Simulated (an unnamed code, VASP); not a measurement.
# SiS2 (Ibam): VASP beside the unnamed code, part 2 of 2

One calculation is typed for both programs; each brings its own data sets. How far apart do they land? The cell is taken from a series of runs on this material, whose earlier steps may have relaxed, scaled, displaced or heated it; both programs get it as it stands.

VASP 6.6.1 and the unnamed code.

So far: Set-up; VASP: single point, PBE0 form with 25 % exact exchange.

**3. The unnamed code: single point, PBE0 form with 25 % exact exchange**

Level of this step: the unnamed code beside VASP: Kohn-Sham DFT, plane waves, PBE0 form with 25 % exact exchange (unnamed code).

The unnamed code runs on its PAW soft_1 files.

The same cell, functional, mesh and smearing now go to the unnamed code.

File input.yaml:

```yaml
crystal:
  lattice:
    - [-3.20565436, 5.54023632, 2.7962572]
    - [3.20565436, -5.54023632, 2.7962572]
    - [3.20565436, 5.54023632, -2.7962572]
  atoms:
    - { symbol: Si, position: [0.75, 0.75, 0.0] }
    - { symbol: Si, position: [0.25, 0.25, 0.0] }
    - { symbol: S, position: [0.89603425, 0.81967975, 0.715714] }
    - { symbol: S, position: [0.10396575, 0.18032025, 0.284286] }
    - { symbol: S, position: [0.60396575, 0.31967975, 0.9236455] }
    - { symbol: S, position: [0.39603425, 0.68032025, 0.0763545] }
basis:
  ecutwfc: 420.0
  ecutrho_ratio: 4
  xc_grid: 2
  fft_grid_basis: typed
  precision: f64
kpoints:
  mp_grid: { grid: [2, 3, 2] }
  band_path: { path: [VBM, CBM], npoints: 1 }
hamiltonian:
  xc: { preset: pbe0, exx: 0.25 }
  pseudopotentials:
    kind: paw
    paw: { folder: soft_1, Si: "soft_1/Si.paw", S: "soft_1/S.paw" }
scf:
  max_iter: 60
  occupations: { method: fermi_dirac, width: 0.01 }
output:
  forces: true
checkpoint:
  write: "../host.a25.run"
  compress: false
  write_wavefunctions: true
  write_every: 100000
```

Run with:

```console
$ dft run input.yaml --threads 8 --pin off --max-ram 17899MiB --backend cpu --events-out ev --progress --plain --runs-dir out
```

Numbers of over 12 decimals in the logs are rounded to 6 here.

The program printed:

```text
Warning: crystal.symmetry: narrowed to the stabiliser of the k-point mesh — unitary ops 8 → 2; excluded 6 operations that carry a point of the 2×3×2 mesh (shift [0, 0, 0]) off the mesh (the run samples exactly the mesh kpoints.mp_grid names, as under crystal.symmetry.detect: false, and its converged state has the mesh's symmetry, not the crystal's; ε∞, the Born charges and the force constants of a linear response (`dielectric:` by the response, `phonons.method: dfpt`) are averaged over those of the crystal's operations that the state keeps within a tolerance, where `mesh_tensors`, `unaveraged_element` or `gamma_mean_max_change_ev_ang2` stands beside them; [rest of the remark cut]
Engine: dft, aarch64-unknown-linux-gnu
Pseudopotentials: kind: paw
Pseudopotential: Si, paw, valence charge 4, recommended cutoff 420 eV (normal), soft_1/Si.paw
Pseudopotential: S, paw, valence charge 6, recommended cutoff 420 eV (normal), soft_1/S.paw
Functional definition: unnamed
  parameter a_1 = 0.25
  exchange = (1 - a_1)*pbe_x + a_1*exact_x
  correlation = pbe_c
Crystal: 6 atoms, lattice volume = 198.647 Å³
Basis set: ecut = 420 eV, 3909 PW (Γ), exchange–correlation on 96×96×96 points (8 copies of the dense FFT grid, shifted against one another)
Bands: 22, of which v1, the nominal top of the filled ones, is band 16 counted from 1 (15 counted from 0)
Symmetry: 2 space group operations
k-points: 8 of 12
Non-local potential: Si, projectors of the file, l = 0: 2, l = 1: 2, l = 2: 1
Non-local potential: S, projectors of the file, l = 0: 2, l = 1: 2, l = 2: 1
PAW form: soft (Blöchl's): semilocal exchange-correlation on the pseudo side does not see the compensation charge
PAW frozen core: Si, regenerated for the run's functional, and the local potential with it (the file was generated under x = pbe(κ = 0.804, μ = 0.219515), c = pbe(β = 0.066725))
PAW frozen core: S, regenerated for the run's functional, and the local potential with it (the file was generated under x = pbe(κ = 0.804, μ = 0.219515), c = pbe(β = 0.066725))
PAW one-centre angular grid: Si, 110 points (default); XC on 64 Gauss nodes
PAW one-centre angular grid: S, 110 points (default); XC on 64 Gauss nodes
Initial density: superposition of atomic densities (chi_scale 0.1, normalization cell, long waves kept (reshape's long-wave potential 0.04 eV rms))
Initial wavefunctions: pseudopotential atomic-orbital guess
Functional: x = pbe(κ = 0.804, μ = 0.219515), c = pbe(β = 0.066725), warm-up for x = 0.75 pbe(κ = 0.804, μ = 0.219515) + 0.25 exact, c = pbe(β = 0.066725)
SCF iter   1: F=—  HF=-4884.887030 eV  |F-HF|=—  |Δ(HF+E_count)|=         —  Δρ=3.59e-2  dr2=3.24e0  ethr=1.00e-1  ⟨swp⟩=4.9  Hψ=602  notcnv=0
preconditioner: auto → none  [insulator: Δε(μ)=3.621 eV  Ē_g=10.363 eV  σ=0.010 eV  W_gap=1.00  n_scr=28 (ndim 8)  ℏωp=14.9 eV  f_vac=0.128  D(μ)=0.00/eV (n_scr^D=0)]
SCF iter   2: F=—  HF=-4883.993070 eV  |F-HF|=—  |Δ(HF+E_count)|=   8.94e-1  Δρ=1.40e-2  dr2=3.38e-1  ethr=1.01e-2  ⟨swp⟩=4.6  Hψ=510  notcnv=0  defer=2
SCF iter   3: F=—  HF=-4883.959475 eV  |F-HF|=—  |Δ(HF+E_count)|=   3.36e-2  Δρ=7.07e-3  dr2=8.38e-2  ethr=1.05e-3  ⟨swp⟩=4.4  Hψ=496  notcnv=0  defer=3
SCF iter   4: F=—  HF=-4883.947507 eV  |F-HF|=—  |Δ(HF+E_count)|=   1.20e-2  Δρ=2.16e-3  dr2=9.13e-3  ethr=2.62e-4  ⟨swp⟩=4.2  Hψ=482  notcnv=0  defer=3
iter 5 solved again at ethr=3.47e-7 eV; its pass at ethr=2.85e-5 eV (dr2=1.11e-4 eV) is discarded
SCF iter   5: F=-4883.946626 eV  HF=-4883.946614 eV  |F-HF|=1.28e-5  |Δ(HF+E_count)|=   8.93e-4  Δρ=2.20e-4  dr2=6.40e-5  ethr=3.47e-7  ⟨swp⟩=5.5  Hψ=974  notcnv=0  defer=6
eigensolver tolerance schedule: the retry pair's looser diagonalisation over-reported the residual by 0.73 of it (diagonalisation noise at 0.75 of the residual, at the tolerance the schedule requests for it); recorded, not acted on — ethr = c·dr2/N_el stays at c = 1.0e-1
SCF 1 stopped early in 5 iterations: F = -4883.946626 eV  dr2 = 6.40e-5
  greatest PAW one-centre occupation: 0.863 electrons in one spin orbital (limit 2), on the S atom at site 5 (counted from 0), in its partial waves of l = 0
Initial density: handed on by an earlier stage of this run
Initial wavefunctions: those handed on with the density
Functional: x = 0.75 pbe(κ = 0.804, μ = 0.219515) + 0.25 exact, c = pbe(β = 0.066725)
Frozen-core exchange: fock
SCF iter   1: F=—  HF=-4888.339953 eV  |F-HF|=—  |Δ(HF+E_count)|=         —  Δρ=3.14e-3  dr2=2.59e-2  ethr=2.00e-6  ⟨swp⟩=10.8  Hψ=1034  notcnv=0
preconditioner: auto → none  [insulator: Δε(μ)=5.205 eV  Ē_g=12.476 eV  σ=0.010 eV  W_gap=1.00  n_scr=28 (ndim 8)  ℏωp=14.9 eV  f_vac=0.201  D(μ)=0.00/eV (n_scr^D=0)]
SCF iter   2: F=—  HF=-4888.330710 eV  |F-HF|=—  |Δ(HF+E_count)|=   9.24e-3  Δρ=7.28e-4  dr2=2.47e-3  ethr=2.00e-6  ⟨swp⟩=5.0  Hψ=696  notcnv=0
SCF iter   3: F=—  HF=-4888.343458 eV  |F-HF|=—  |Δ(HF+E_count)|=   1.27e-2  Δρ=4.93e-4  dr2=3.91e-4  ethr=2.00e-6  ⟨swp⟩=4.9  Hψ=642  notcnv=0  defer=2
SCF iter   4: F=—  HF=-4888.343343 eV  |F-HF|=—  |Δ(HF+E_count)|=   1.15e-4  Δρ=4.14e-5  dr2=5.46e-5  ethr=1.06e-6  ⟨swp⟩=2.0  Hψ=312  notcnv=0
SCF iter   5: F=—  HF=-4888.343772 eV  |F-HF|=—  |Δ(HF+E_count)|=   4.29e-4  Δρ=9.93e-5  dr2=1.53e-5  ethr=9.07e-9  ⟨swp⟩=5.1  Hψ=660  notcnv=0
SCF iter   6: F=-4888.343767 eV  HF=-4888.343767 eV  |F-HF|=1.03e-7  |Δ(HF+E_count)|=   5.16e-6  Δρ=9.07e-6  dr2=1.25e-6  ethr=9.07e-9  ⟨swp⟩=3.0  Hψ=432  notcnv=0
SCF 2 stopped early in 6 iterations: F = -4888.343767 eV  dr2 = 1.25e-6
  Residual-converged pass: ⟨swp⟩=4.0  Hψ=522  notcnv=0  max |occ|·‖R‖ = 6.3e-6 eV (tolerance 6.7e-6 eV)  dr2=1.25e-6  dr2_onsite=5.59e-9  max |Δocc| = 0.0e0
  greatest PAW one-centre occupation: 0.860 electrons in one spin orbital (limit 2), on the S atom at site 5 (counted from 0), in its partial waves of l = 0
hybrid outer 1: dexx = +1.571e-2 eV, tail = 1.17e-5 eV
Frozen-core exchange: fock
SCF iter   1: F=—  HF=-4888.343766 eV  |F-HF|=—  |Δ(HF+E_count)|=         —  Δρ=1.99e-5  dr2=5.99e-7  ethr=1.83e-7  ⟨swp⟩=6.9  Hψ=493  notcnv=0
preconditioner: auto → none  [insulator: Δε(μ)=5.190 eV  Ē_g=12.481 eV  σ=0.010 eV  W_gap=1.00  n_scr=28 (ndim 8)  ℏωp=14.9 eV  f_vac=0.208  D(μ)=0.00/eV (n_scr^D=0)]
SCF iter   2: F=—  HF=-4888.343766 eV  |F-HF|=—  |Δ(HF+E_count)|=   5.75e-7  Δρ=9.90e-6  dr2=1.20e-7  ethr=1.54e-9  ⟨swp⟩=4.2  Hψ=487  notcnv=0  defer=2
SCF iter   3: F=—  HF=-4888.343766 eV  |F-HF|=—  |Δ(HF+E_count)|=   2.93e-8  Δρ=3.28e-6  dr2=1.03e-8  ethr=2.95e-10  ⟨swp⟩=3.2  Hψ=349  notcnv=0  defer=5
SCF iter   4: F=-4888.343766 eV  HF=-4888.343766 eV  |F-HF|=8.10e-10  |Δ(HF+E_count)|=   4.59e-8  Δρ=9.40e-7  dr2=1.67e-9  ethr=1.77e-11  ⟨swp⟩=5.1  Hψ=616  notcnv=0  defer=6
SCF 3 converged in 4 iterations: F = -4888.343766 eV  dr2 = 1.67e-9
  Residual-converged pass: ⟨swp⟩=4.0  Hψ=395  notcnv=0  max |occ|·‖R‖ = 7.6e-7 eV (tolerance 7.7e-7 eV)  dr2=1.67e-9  dr2_onsite=2.60e-11  max |Δocc| = 0.0e0
hybrid outer 2: dexx = +8.750e-7 eV, tail = 4.99e-9 eV, Δε = 6.31e-4 eV (about 1.45e-5 eV left of the loop's levels), ΔF = 2.66e-3 eV/Å (tail 1.98e-4)
NSCF: frozen V_eff on 112 k-points
NSCF: frozen V_eff on 112 k-points
[...]
hybrid SCF converged: 2 outer / 10 inner (+5 warm-up), last move |dexx| = 8.75e-7 eV, tail = 4.99e-9 eV
Stability not checked: this state was not tested for a lower state beside it, because the functional holds exact exchange (a hybrid, or Hartree-Fock), whose exchange loop this test does not read (fock_operator; see scf.lower_state_search)
Free energy (F): -4888.343766 eV
Frozen-core exchange: fock
Harris-Foulkes:  -4888.343766 eV  (|F-HF|=8.09e-10)
Internal energy: -4888.343766 eV  (E = F + TS)
E sigma→0 (E₀):  -4888.343766 eV
Fermi energy:    1.959257 eV
--- Per-component energies (eV) ---
  E_band       = -204.945598
  E_kinetic    = 506.012951
  E_local      = -1255.806620  (includes V_loc(G=0)·N_el)
  E_nonlocal   = 179.084433
  E_hartree    = 441.118063
  E_xc         = -361.317694
  E_vxc        = -330.140635  (∫ρ·V_xc dr)
  E_exx        = -70.057214  (= α·E_x^exact, valence–valence)
  E_paw        = -3497.556099  (= ΣΔE_a)
  E_vpaw       = -46.217092  (= ΣTr[D̂ρ^β])
  E_aug_tail   = 0.000068  (compensation charges beyond the density's cutoff)
  E_ewald      = -829.358434
  E_core_change = -0.463221  (= ΣΔE_core)
  E_smearing   = -0.000000  (= −TS)
  E_closure    = 0.000000  (closes the sum)
  Σ components = -4888.343766   (vs F -4888.343766, Δ=9.09e-13)
--- Forces (eV/Å), atoms counted from 1 ---
  atom   1  Si     0.00109539    -0.00134676     0.00124567
  atom   2  Si    -0.00109539     0.00134676    -0.00124567
  atom   3  S      0.33589462     0.33421747    -0.00163898
  atom   4  S     -0.33589462    -0.33421747     0.00163898
  atom   5  S      0.33559731    -0.33362104    -0.00454392
  atom   6  S     -0.33559731     0.33362104     0.00454392
  max |Σ_I F_I| component: 0.00e0 eV/Å
--- Band table (eV; the first three rows and the last of 8) ---
  k-point 0: bands = [... 12 lower, -2.2655, -1.7287, -1.6747, -0.7613, 5.1362, 5.3781, 5.4141, 6.4005]
  k-point 1: bands = [... 12 lower, -2.3340, -2.1647, -1.8050, -0.6322, 5.3056, 5.8946, 5.9942, 6.0964]
  k-point 2: bands = [... 12 lower, -1.8864, -1.5872, -1.5668, -1.1430, 4.7730, 5.2274, 6.0267, 6.1651]
  k-point 7: bands = [... 12 lower, -2.3224, -2.1372, -1.8174, -0.8256, 4.5896, 5.6709, 5.8478, 6.1467]
  guard bands above this table: 2 of the run's 22 bands. The solve was not asked for them (output.publish_guard_bands: true or output.eigenvalues: true publishes all)
```

The job ended after 14 min (8 threads of Arm Neoverse V2, shared host; peak memory 7.4 GiB).

**4. Side by side**

Known differences besides the potentials themselves: exact exchange at q = 0 is treated differently, which shows on coarse meshes; VASP keeps PBE cores, the unnamed code makes them for the functional; the cutoff is 420 eV in the unnamed code and 400 eV in VASP; VASP takes a coarser grid for exact exchange (PRECFOCK = Fast). Total energies have different zeros and are not compared.

Compared:

| quantity | unnamed code | VASP | difference |
| --- | --- | --- | --- |
| gap on the k mesh (eV) | 5.190 | 5.219 | -0.029 |

Forces (eV/Å; atoms numbered as in POSCAR):

| atom | unnamed code x, y, z | VASP x, y, z |
| --- | --- | --- |
| Si1 | 0.001, -0.001, 0.001 | 0.000, 0.000, 0.000 |
| Si2 | -0.001, 0.001, -0.001 | 0.000, 0.000, 0.000 |
| S3 | 0.336, 0.334, -0.002 | 0.380, 0.377, 0.000 |
| S4 | -0.336, -0.334, 0.002 | -0.380, -0.377, 0.000 |
| S5 | 0.336, -0.334, -0.005 | 0.380, -0.377, 0.000 |
| S6 | -0.336, 0.334, 0.005 | -0.380, 0.377, 0.000 |

The forces differ by 29 meV/Å r.m.s., which is 11.5 % of the r.m.s. force of 0.252 eV/Å (both taken over all components). A gap on the mesh is an upper bound, since the band edges may lie between its points.

**5. What came out**

```json
{"r.m.s. force difference (single point, PBE0 form with 25 % exact exchange)": "12 % of the r.m.s. force"}
```

In words: The r.m.s. force difference is 12 % of the r.m.s. force (single point, PBE0 form with 25 % exact exchange), beyond the 3 % picked in this series as the mark of a large difference. What causes the difference of the single point, PBE0 form with 25 % exact exchange pair stays open here. Such differences can come from data sets, numerical settings and the points named under the comparisons, not from the functional's error against experiment.

[Lines on the potential files, build, host, timing and source positions are cut from VASP's logs without a mark.]

[Logs are printed without paths, hosts, clocks, repeated set-up lines and the standing remarks that a program may print on its own settings, such as how far it seeks lower states.]

[Hosts, paths, dates, database ids (printed as entryN), source tags and the programs' standing remarks are cut or masked in the printed files.]

[VASP runs that did not converge can be left out without a line of their own.]
